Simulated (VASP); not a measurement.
# Cs2PdI6 (I4/mmm) in VASP: single point with r2SCAN

Aim: the single point of Cs2PdI6 with r2SCAN.

All numbers are computed with VASP 6.6.1; they aren't measurements. Logs are shortened: lines on timing, memory, paths and dates and some standing lists are left out, and cuts for length are marked.

### Step 1. The cell of the first run

It takes space group I4/mmm (No. 139, tetragonal). The conventional cell has a = 8.995 Å, b = 8.995 Å, c = 9.248 Å, α = 90.00°, β = 90.00°, γ = 90.00°. Pd (site symmetry 4/mmm) has 6 I at 2.62 to 3.24 Å within 3.5 Å. Within 5.2 Å of Cs (site symmetry -4m2) lie 12 I at 3.97 to 4.59 Å and 2 Cs at 4.62 Å and 4 Pd at 5.06 Å. Within 3.5 Å of I (site symmetry m2m) lie 1 Pd at 2.62 Å. Within 3.7 Å of I (site symmetry 4mm) lie 1 I at 2.78 Å and 1 Pd at 3.24 Å.

### Step 2. Single point, r2SCAN

POSCAR reads:

```
Cs2PdI6
1.0
   -4.4974630000      4.4974630000      4.6240740000
    4.4974630000     -4.4974630000      4.6240740000
    4.4974630000      4.4974630000     -4.6240740000
Pd Cs I
1 2 6
Direct
    0.0000000000      0.0000000000      0.0000000000
    0.7500000000      0.2500000000      0.5000000000
    0.2500000000      0.7500000000      0.5000000000
    0.7937900000      0.7937900000      0.5875800000
    0.7937900000      0.2062100000      0.0000000000
    0.2062100000      0.2062100000      0.4124200000
    0.2062100000      0.7937900000      0.0000000000
    0.6500600000      0.6500600000      0.0000000000
    0.3499400000      0.3499400000      0.0000000000
```

INCAR.step1 reads:

```
SYSTEM = Cs2PdI6
ALGO = Normal
EDIFF = 1E-4
ENCUT = 520
GGA = PE
ISMEAR = 0
LASPH = .True.
LCHARG = .False.
LREAL = .False.
LWAVE = .True.
NBANDS = 45
NELM = 80
PREC = Accurate
SIGMA = 0.0648
```

INCAR.step2 reads:

```
SYSTEM = Cs2PdI6
ALGO = Normal
EDIFF = 1E-7
ENCUT = 520
ISIF = 2
ISMEAR = 0
ISTART = 1
LASPH = .True.
LCHARG = .False.
LMIXTAU = .True.
LREAL = .False.
LWAVE = .False.
METAGGA = R2SCAN
NBANDS = 45
NELM = 80
PREC = Accurate
SIGMA = 0.0648
```

KPOINTS reads:

```
k-points
0
Gamma
  4 4 4
  0 0 0
```

Potentials or basis: VASP PAW PBE potentials, release 64 (Pd, Cs_sv, I).

Started as:

```
$ cat potpaw_PBE.64/Pd/POTCAR potpaw_PBE.64/Cs_sv/POTCAR potpaw_PBE.64/I/POTCAR > POTCAR
$ cp INCAR.step1 INCAR
$ mpirun -np 1 vasp_std > vasp.out
$ cp INCAR.step2 INCAR
$ mpirun -np 1 vasp_std > vasp.out
```

OUTCAR:

```text
SYSTEM = Cs2PdI6
   EDIFF = 1E-7
   ENCUT = 520
   ISIF = 2
   ISMEAR = 0
   ISTART = 1
   LASPH = .True.
   LREAL = .False.
   METAGGA = R2SCAN
   NELM = 80
   PREC = Accurate

 ion  position               nearest neighbor table
   1  0.000  0.000  0.000-   4 2.62   5 2.62   6 2.62   7 2.62   8 3.24   9 3.24
   2  0.750  0.250  0.500-
   3  0.250  0.750  0.500-
   4  0.794  0.794  0.588-   1 2.62
   5  0.794  0.206  0.000-   1 2.62
   6  0.206  0.206  0.412-   1 2.62
   7  0.206  0.794  0.000-   1 2.62
   8  0.650  0.650  0.000-   9 2.78   1 3.24
   9  0.350  0.350  0.000-   8 2.78   1 3.24

  LATTYP: Found a body centered tetragonal cell.
 ALAT       =     8.9949260000
 C/A-ratio  =     1.0281516491

  Lattice vectors:

 A1 = (  -4.4974630000,   4.4974630000,   4.6240740000)
 A2 = (   4.4974630000,  -4.4974630000,   4.6240740000)
 A3 = (   4.4974630000,   4.4974630000,  -4.6240740000)

Analysis of symmetry for initial positions (statically):
=====================================================================
 Subroutine PRICEL returns:
 Original cell was already a primitive cell.

 Routine SETGRP: Setting up the symmetry group for a
 body centered tetragonal supercell.

 Subroutine GETGRP returns: Found 16 space group operations
 (whereof 16 operations were pure point group operations)
 out of a pool of 16 trial point group operations.

The static configuration has the point symmetry D_4h.

Analysis of symmetry for dynamics (positions and initial velocities):
=====================================================================
 Subroutine PRICEL returns:
 Original cell was already a primitive cell.

 Routine SETGRP: Setting up the symmetry group for a
 body centered tetragonal supercell.

 Subroutine GETGRP returns: Found 16 space group operations
 (whereof 16 operations were pure point group operations)
 out of a pool of 16 trial point group operations.

The dynamic configuration has the point symmetry D_4h.

 Subroutine INISYM returns: Found 16 space group operations
 (whereof 16 operations are pure point group operations),
 and found     1 'primitive' translations

----------------------------------------------------------------------------------------

                                     Primitive cell

  volume of cell :     374.1278

  direct lattice vectors                    reciprocal lattice vectors
    -4.497463000  4.497463000  4.624074000     0.000000000  0.111173788  0.108129757
     4.497463000 -4.497463000  4.624074000     0.111173788  0.000000000  0.108129757
     4.497463000  4.497463000 -4.624074000     0.111173788  0.111173788  0.000000000

  length of vectors
     7.863612861  7.863612861  7.863612861     0.155085962  0.155085962  0.157223479

  position of ions in fractional coordinates (direct lattice)
     0.000000000  0.000000000  0.000000000
     0.750000000  0.250000000  0.500000000
     0.250000000  0.750000000  0.500000000
     0.793790000  0.793790000  0.587580000
     0.793790000  0.206210000  0.000000000
     0.206210000  0.206210000  0.412420000
     0.206210000  0.793790000  0.000000000
     0.650060000  0.650060000  0.000000000
     0.349940000  0.349940000  0.000000000

  ion indices of the primitive-cell ions
   primitive index   ion index
                 1           1
                 2           2
                 3           3
                 4           4
                 5           5
                 6           6
                 7           7
                 8           8
                 9           9

----------------------------------------------------------------------------------------

 KPOINTS: k-points

Automatic generation of k-mesh.
 Grid dimensions read from file:
 generate k-points for:    4    4    4

 Generating k-lattice:

  Cartesian coordinates                     Fractional coordinates (reciprocal lattice)
     0.000000000  0.027793447  0.027032439     0.250000000 -0.000000000  0.000000000
     0.027793447  0.000000000  0.027032439    -0.000000000  0.250000000  0.000000000
     0.027793447  0.027793447  0.000000000     0.000000000  0.000000000  0.250000000

  Length of vectors
     0.038771491  0.038771491  0.039305870

  Shift w.r.t. Gamma in fractional coordinates (k-lattice)
     0.000000000  0.000000000  0.000000000

 Subroutine IBZKPT returns following result:
 ===========================================

 Found     13 irreducible k-points:

 Following reciprocal coordinates:
            Coordinates               Weight
  0.000000  0.000000  0.000000      1.000000
  0.250000  0.000000 -0.000000      8.000000
  0.500000  0.000000 -0.000000      4.000000
  0.250000  0.250000 -0.000000      8.000000
  0.500000  0.250000 -0.000000     16.000000
 -0.250000  0.250000  0.000000      4.000000
  0.500000  0.500000 -0.000000      2.000000
  0.250000  0.250000  0.250000      2.000000
 -0.250000  0.250000  0.250000      4.000000
  0.500000  0.500000  0.250000      4.000000
 -0.250000  0.500000  0.250000      8.000000
 -0.250000 -0.250000  0.250000      2.000000
  0.500000  0.500000  0.500000      1.000000
   k-points           NKPTS =     13   k-points in BZ     NKDIM =     13   number of bands    NBANDS=     45
   number of dos      NEDOS =    301   number of ions     NIONS =      9
   total plane-waves  NPLWV = 216000
   dimension x,y,z NGX =    60 NGY =   60 NGZ =   60
   dimension x,y,z NGXF=   120 NGYF=  120 NGZF=  120
   ions per type =               1   2   6
   NGX,Y,Z   is equivalent  to a cutoff of  12.68, 12.68, 12.68 a.u.
   NGXF,Y,Z  is equivalent  to a cutoff of  25.37, 25.37, 25.37 a.u.
 SYSTEM =  Cs2PdI6
   PREC   = accura    normal or accurate (medium, high low for compatibility)
   ISTART =      1    job   : 0-new  1-cont  2-samecut
   ICHARG =      0    charge: 1-file 2-atom 10-const
   ISPIN  =      1    spin polarized calculation?
   LNONCOLLINEAR =      F non collinear calculations
   LSORBIT =      F    spin-orbit coupling
   LASPH  =      T    aspherical Exc in radial PAW
   ENCUT  =  520.0 eV  38.22 Ry    6.18 a.u.  14.62 14.62 14.62*2*pi/ulx,y,z
   NELM   =     80;   NELMIN=  2; NELMDL=  0     # of ELM steps
   EDIFF  = 0.1E-06   stopping-criterion for ELM
   LREAL  =      F    real-space projection
   EDIFFG = 0.1E-05   stopping-criterion for IOM
   NSW    =      0    number of steps for IOM
   IBRION =     -1    ionic relax: 0-MD 1-quasi-New 2-CG
   NFREE  =      0    steps in history (QN), initial steepest desc. (CG)
   ISIF   =      2    stress and relaxation
   ISYM   =      2    0-nonsym 1-usesym 2-fastsym
   POTIM  = 0.5000    time-step for ionic-motion
   TEBEG  =    0.0;   TEEND  =   0.0 temperature during run
   PSTRESS=    0.0 pullay stress
   NELECT =      70.0000    total number of electrons
   NUPDOWN=      -1.0000    fix difference up-down
   EMIN   =  10.00;   EMAX   =-10.00  energy-range for DOS
   EFERMI =   0.00;   METHOD = LEGACY
   ISMEAR =     0;   SIGMA  =   0.06  broadening in eV -4-tet -1-fermi 0-gaus
   EFERMI_NEDOS =   21; number of points for ismear=-14 and -15
   IALGO  =     38    algorithm
   IMIX   =      4    mixing-type and parameters
     AMIX     =   0.40;   BMIX     =  1.00
     AMIX_MAG =   1.60;   BMIX_MAG =  1.00
  volume/ion in A,a.u.               =      41.57       280.53
  Fermi-wavevector in a.u.,A,eV,Ry     =   0.936341  1.769429 11.928705  0.876735
  Thomas-Fermi vector in A             =   2.063341
   LORBIT       =      0    0 simple, 1 ext, 2 COOP (PROOUT), +10 PAW based schemes
   METAGGA = R2SCAN    functional components
   LHFCALC =     F    Hartree Fock is set to
   AEXX    =    0.0000 exact exchange contribution
   IVDW    =     0    specifies the selected vdW correction
   LEPSILON=     F    determine dielectric tensor
   LRPA    =     F    only Hartree local field effects (RPA)
 non-spin polarized calculation
 Gauss-broadening in eV      SIGMA  =   0.06
  energy-cutoff  :      520.00
  volume of cell :      374.13
 maximum number of plane-waves:     10109
 NGX is ok and might be reduce to    60
   NGX = 29   NGY = 29   NGZ = 29

 number of electron      69.9999993 magnetization

 Free energy of the ion-electron system (eV)
  ---------------------------------------------------
  ext. energy  EPLUGINS =         0.00000000
  ---------------------------------------------------
  free energy    TOTEN  =      -228.61685875 eV

  energy without entropy =     -228.61685875  energy(sigma->0) =     -228.61685875

 E-fermi :   2.1246     XC(G=0):  -8.4854

 val. band max:        1.8471809531   @ k =   0.0000   0.0000   0.0000
 cond. band min:       2.7381187855   @ k =   0.5000   0.5000   0.5000
 fundamental gap:      0.8909378324
 Fermi energy:         2.1245665602

 k-point     1 :       0.0000    0.0000    0.0000
  band No.  band energies     occupation
      1     -19.3351      2.00000
      2     -19.3127      2.00000
      3     -11.5098      2.00000
      4     -10.3453      2.00000
      5      -9.9299      2.00000
      6      -9.9299      2.00000
[... 37 lines left out ...]
     44       7.7348      0.00000
     45       7.8146      0.00000

 k-point     2 :       0.2500    0.0000   -0.0000
  band No.  band energies     occupation
      1     -19.3317      2.00000
      2     -19.3158      2.00000
      3     -11.4859      2.00000
      4     -10.4014      2.00000
      5      -9.9459      2.00000
      6      -9.9396      2.00000
[... 37 lines left out ...]
     44       8.1146      0.00000
     45       8.1704      0.00000

 k-point     3 :       0.5000    0.0000   -0.0000
  band No.  band energies     occupation
      1     -19.3237      2.00000
      2     -19.3237      2.00000
      3     -11.4597      2.00000
      4     -10.4593      2.00000
      5      -9.9600      2.00000
      6      -9.9484      2.00000
[... 37 lines left out ...]
     44       8.3025      0.00000
     45       8.3412      0.00000

 k-point     4 :       0.2500    0.2500   -0.0000
  band No.  band energies     occupation
      1     -19.3240      2.00000
      2     -19.3233      2.00000
      3     -11.4606      2.00000
      4     -10.4510      2.00000
      5      -9.9718      2.00000
      6      -9.9541      2.00000
[... 373 lines left out ...]
     44       8.6126      0.00000
     45       8.6206      0.00000

 k-point    12 :      -0.2500   -0.2500    0.2500
  band No.  band energies     occupation
      1     -19.3243      2.00000
      2     -19.3230      2.00000
      3     -11.4642      2.00000
      4     -10.4283      2.00000
      5      -9.9766      2.00000
      6      -9.9766      2.00000
[... 37 lines left out ...]
     44       8.1813      0.00000
     45       8.6911      0.00000

 k-point    13 :       0.5000    0.5000    0.5000
  band No.  band energies     occupation
      1     -19.3333      2.00000
      2     -19.3135      2.00000
      3     -11.4492      2.00000
      4     -10.4203      2.00000
      5     -10.0218      2.00000
      6     -10.0218      2.00000
[... 37 lines left out ...]
     44       8.6270      0.00000
     45       8.7450      0.00000

------------------------ aborting loop because EDIFF is reached ----------------------------------------

  FORCE on cell =-STRESS in cart. coord.  units (eV):
  Direction    XX          YY          ZZ          XY          YZ          ZX
  --------------------------------------------------------------------------------------
  -------------------------------------------------------------------------------------
  Total        1.9949052      1.9949052      1.5336767      0.0000000      0.0000000      0.0000000
  in kB        8.5430487      8.5430487      6.5678681      0.0000000      0.0000000      0.0000000
  external PRESSURE =       7.8846552 kB  Pullay stress =       0.0000000 kB

 VOLUME and BASIS-vectors are now :
 -----------------------------------------------------------------------------
  energy-cutoff  :      520.00
  volume of cell :      374.13
      direct lattice vectors                 reciprocal lattice vectors
    -4.497463000  4.497463000  4.624074000     0.000000000  0.111173788  0.108129757
     4.497463000 -4.497463000  4.624074000     0.111173788  0.000000000  0.108129757
     4.497463000  4.497463000 -4.624074000     0.111173788  0.111173788  0.000000000

 POSITION                                       TOTAL-FORCE (eV/Angst)
 -----------------------------------------------------------------------------------
      0.00000      0.00000      0.00000         0.000000     -0.000000      0.000000
      0.00000      4.49746      2.31204         0.000000     -0.000000      0.000000
      4.49746      0.00000      2.31204         0.000000     -0.000000      0.000000
      2.64262      2.64262      4.62407        -0.112864     -0.112864      0.000000
     -2.64262      2.64262      4.62407         0.112864     -0.112864     -0.000000
      1.85484      1.85484      0.00000         0.112864      0.112864      0.000000
      2.64262     -2.64262      4.62407        -0.112864      0.112864     -0.000000
      0.00000      0.00000      6.01185         0.000000      0.000000      0.436521
      0.00000      0.00000      3.23630         0.000000      0.000000     -0.436521
 -----------------------------------------------------------------------------------
    total drift:                               -0.000000     -0.000000      0.000000

  FREE ENERGIE OF THE ION-ELECTRON SYSTEM (eV)
  ---------------------------------------------------
  free  energy   TOTEN  =      -228.6168587521 eV

  energy  without entropy=     -228.6168587521  energy(sigma->0) =     -228.61685875
```

Run time: 22 min. Hardware: 1 thread of Intel Xeon Platinum 8175M at 2.50GHz (Skylake/Cascade Lake), shared host; peak memory 0.66 GiB.

Results:

```
Free energy            : -228.6169 eV
Pressure               : 0.8 GPa
Largest force          : 0.437 eV/Å
Band gap on the k mesh : 0.89 eV (least direct gap 1.12 eV)
```

Forces in eV/Å, atoms in the order of the input:
```
Pd   0.000  0.000  0.000
Cs   0.000  0.000  0.000
Cs   0.000  0.000  0.000
I   -0.113 -0.113  0.000
I    0.113 -0.113  0.000
I    0.113  0.113  0.000
I   -0.113  0.113  0.000
I    0.000  0.000  0.437
I    0.000  0.000 -0.437
```

Stress tensor (GPa, compression positive):
```
0.85 0.00 0.00
0.00 0.85 0.00
0.00 0.00 0.66
```

Caveat: the PAW data sets were made with another functional, which shifts forces and pressure a little; spin-orbit coupling is left out, which moves the levels of the heavy elements. A k mesh can miss the band edges.
